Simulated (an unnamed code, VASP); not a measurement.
# Cross-check of ZnSe (Stilleite) between VASP and the unnamed code, part 2 of 2

Wanted: the spread between two codes on one cell, functional and k mesh. The cell is taken from a series of runs on this material, whose earlier steps may have relaxed, scaled, displaced or heated it; both programs get it as it stands.

VASP 6.6.1 and the unnamed code.

So far: The starting structure; the unnamed code: zone-centre phonons, PBE; VASP: zone-centre phonons, PBE.

## Step 3: VASP: zone-centre phonons, PBE (continued)

Level of this step: PBE; plane waves and PAW (Zn, Se) (VASP).

Numbers of over 12 decimals in the logs are rounded to 6 here.

Parts of OUTCAR (step 3):

```text
ion  position               nearest neighbor table
   1  0.003  0.003  0.997-   2 2.46   2 2.46   2 2.48   2 2.48
   2  0.747  0.747  0.753-   1 2.46   1 2.46   1 2.48   1 2.48

  LATTYP: Found a body centered orthorhombic cell.
 ALAT       =     3.8914375978
 B/A-ratio  =     1.0418771074
 C/A-ratio  =     1.5059645118

 Subroutine GETGRP returns: Found  4 space group operations
 (whereof  4 operations were pure point group operations)

The static configuration has the point symmetry C_2v.

 Found    280 irreducible k-points:

   k-points           NKPTS =    280   k-points in BZ     NKDIM =    280   number of bands    NBANDS=     15

   dimension x,y,z NGX =    30 NGY =   30 NGZ =   28
   dimension x,y,z NGXF=    60 NGYF=   60 NGZF=   56

   ENCUT  =  500.0 eV  36.75 Ry    6.06 a.u.   7.40  7.40  7.09*2*pi/ulx,y,z

   NELECT =      18.0000    total number of electrons

 k-points in reciprocal lattice and weights: Automatic mesh
   0.00000000  0.00000000  0.00000000       0.001
   0.08333333 -0.00000000  0.00000000       0.002
   0.16666667 -0.00000000  0.00000000       0.002
   0.25000000  0.00000000  0.00000000       0.002
   0.33333333  0.00000000  0.00000000       0.002
   0.41666667  0.00000000  0.00000000       0.002
   0.50000000  0.00000000  0.00000000       0.001
   0.08333333  0.08333333  0.00000000       0.001
   0.16666667  0.08333333  0.00000000       0.002
[...]
0.25000000  0.25000000  0.50000000       0.001
  -0.25000000  0.25000000  0.50000000       0.001

 average (electrostatic) potential at core
       1 -37.1923       2 -56.0673

  Total        0.5231976      0.5231976      0.0643281      0.4617104     -0.0000000     -0.0000000
  in kB       18.1319644     18.1319644      2.2293568     16.0010607     -0.0000000     -0.0000000
  external PRESSURE =      12.8310952 kB  Pullay stress =       0.0000000 kB

  energy-cutoff  :      500.00
  volume of cell :       46.23
      direct lattice vectors                 reciprocal lattice vectors
    -0.057615821  2.809277735  2.930183461    -0.174404801  0.174404801  0.170637780
     2.809277735 -0.057615821  2.930183461     0.174404801 -0.174404801  0.170637780
     2.751661914  2.751661914  0.000000000     0.181708370  0.181708370 -0.170637780

 POSITION                                       TOTAL-FORCE (eV/Angst)
 -----------------------------------------------------------------------------------
      2.75166      2.75166      0.02003        -0.000000     -0.000000      0.001560
      4.12749      4.12749      4.37525         0.000000      0.000000     -0.001560
 -----------------------------------------------------------------------------------
    total drift:                                0.000083      0.000083     -0.001359

 Eigenvectors and eigenvalues of the dynamical matrix
 ----------------------------------------------------

   1 f  =    6.121341 THz    38.461520 2PiTHz  204.185959 cm-1    25.315821 meV
             X         Y         Z           dx          dy          dz
      2.751662  2.751662  0.020027    -0.000000   -0.000000    0.739568
      4.127493  4.127493  4.375248     0.000000    0.000000   -0.673082

   2 f  =    6.086770 THz    38.244307 2PiTHz  203.032808 cm-1    25.172849 meV
             X         Y         Z           dx          dy          dz
      2.751662  2.751662  0.020027    -0.522773   -0.522773   -0.000000
      4.127493  4.127493  4.375248     0.476140    0.476140    0.000000

   3 f  =    5.930658 THz    37.263422 2PiTHz  197.825451 cm-1    24.527219 meV
             X         Y         Z           dx          dy          dz
      2.751662  2.751662  0.020027     0.522636   -0.522636    0.000000
      4.127493  4.127493  4.375248    -0.476289    0.476289   -0.000000

   4 f/i=    0.000269 THz     0.001689 2PiTHz    0.008964 cm-1     0.001111 meV
             X         Y         Z           dx          dy          dz
      2.751662  2.751662  0.020027    -0.000000   -0.000000    0.673082
      4.127493  4.127493  4.375248    -0.000000   -0.000000    0.739568

   5 f/i=    0.002578 THz     0.016196 2PiTHz    0.085981 cm-1     0.010660 meV
             X         Y         Z           dx          dy          dz
      2.751662  2.751662  0.020027     0.476140    0.476140    0.000000
      4.127493  4.127493  4.375248     0.522773    0.522773    0.000000

   6 f/i=    0.004206 THz     0.026425 2PiTHz    0.140286 cm-1     0.017393 meV
             X         Y         Z           dx          dy          dz
      2.751662  2.751662  0.020027     0.476289   -0.476289   -0.000000
      4.127493  4.127493  4.375248     0.522636   -0.522636   -0.000000

 ELASTIC MODULI CONTR FROM IONIC RELAXATION (kBar)
 Direction    XX          YY          ZZ          XY          YZ          ZX
 --------------------------------------------------------------------------------
 XX          -2.2561     -2.2561     -2.9880    -19.8620      0.0000      0.0000
 YY          -2.2561     -2.2561     -2.9880    -19.8620      0.0000      0.0000
 ZZ          -2.9880     -2.9880     -3.9574    -26.3056      0.0000      0.0000
 XY         -19.8620    -19.8620    -26.3056   -174.8577      0.0000      0.0000
 YZ           0.0000      0.0000      0.0000      0.0000   -166.4223    -26.2489
 ZX           0.0000      0.0000      0.0000      0.0000    -26.2489   -162.3773
 --------------------------------------------------------------------------------
```

## Step 4: Side by side

Known differences besides the potentials themselves: fixed occupations in the unnamed code, narrow Gaussian smearing in VASP; the data sets hold 28 valence electrons in the unnamed code (on its PAW soft_1 files) and 18 in VASP; the cutoff is 420 eV in the unnamed code and 500 eV in VASP. Total energies have different zeros and are not compared.

Both answers:

| quantity | unnamed code | VASP | difference |
| --- | --- | --- | --- |
| optical mode 1 (cm⁻¹) | 196.3 | 197.8 | -0.78 % |
| optical mode 2 (cm⁻¹) | 201.5 | 203.0 | -0.77 % |
| optical mode 3 (cm⁻¹) | 202.5 | 204.2 | -0.84 % |

Modes are paired by rising frequency, not by their patterns, so a pair may set unlike modes beside each other; they are those without the splitting of longitudinal modes.

## Step 5: Summary of results

```json
{"r.m.s. difference of the optical zone-centre modes, each program's sorted by frequency (zone-centre phonons, PBE)": "1.6 cm⁻¹", "difference in optical mode 3 (zone-centre phonons, PBE)": "-0.8 %"}
```

**Reading.** The r.m.s. difference of the optical zone-centre modes, each program's sorted by frequency is 1.6 cm⁻¹ (zone-centre phonons, PBE). The data sets hold unlike numbers of valence electrons (28 in the unnamed code and 18 in VASP), so part of the differences may come from the potentials. Among the rows given in per cent, the largest difference of the zone-centre phonons, PBE pair is in optical mode 3, -0.8 %. How closely two codes agree says nothing of how well the functional describes the real material.

Wall times of the underlying runs (DFPT phonons, PBE, ZnSe, 2 atoms, k-mesh 12×12×12), on shared hosts:

| program | cutoff | hardware | wall time |
| --- | --- | --- | --- |
| VASP | 500 eV | 2 MPI ranks of Intel Xeon Platinum 8488C (Sapphire Rapids) | not given |
| unnamed code | 420 eV | 4 threads of Arm Neoverse V2 | 44 s |

[Lines on the potential files, build, host, timing and source positions are cut from VASP's logs without a mark.]

[Logs are printed without paths, hosts, clocks, repeated set-up lines and the standing remarks that a program may print on its own settings, such as how far it seeks lower states.]

[Hosts, paths, dates, database ids (printed as entryN), source tags and the programs' standing remarks are cut or masked in the printed files.]

[VASP runs that did not converge can be left out without a line of their own.]
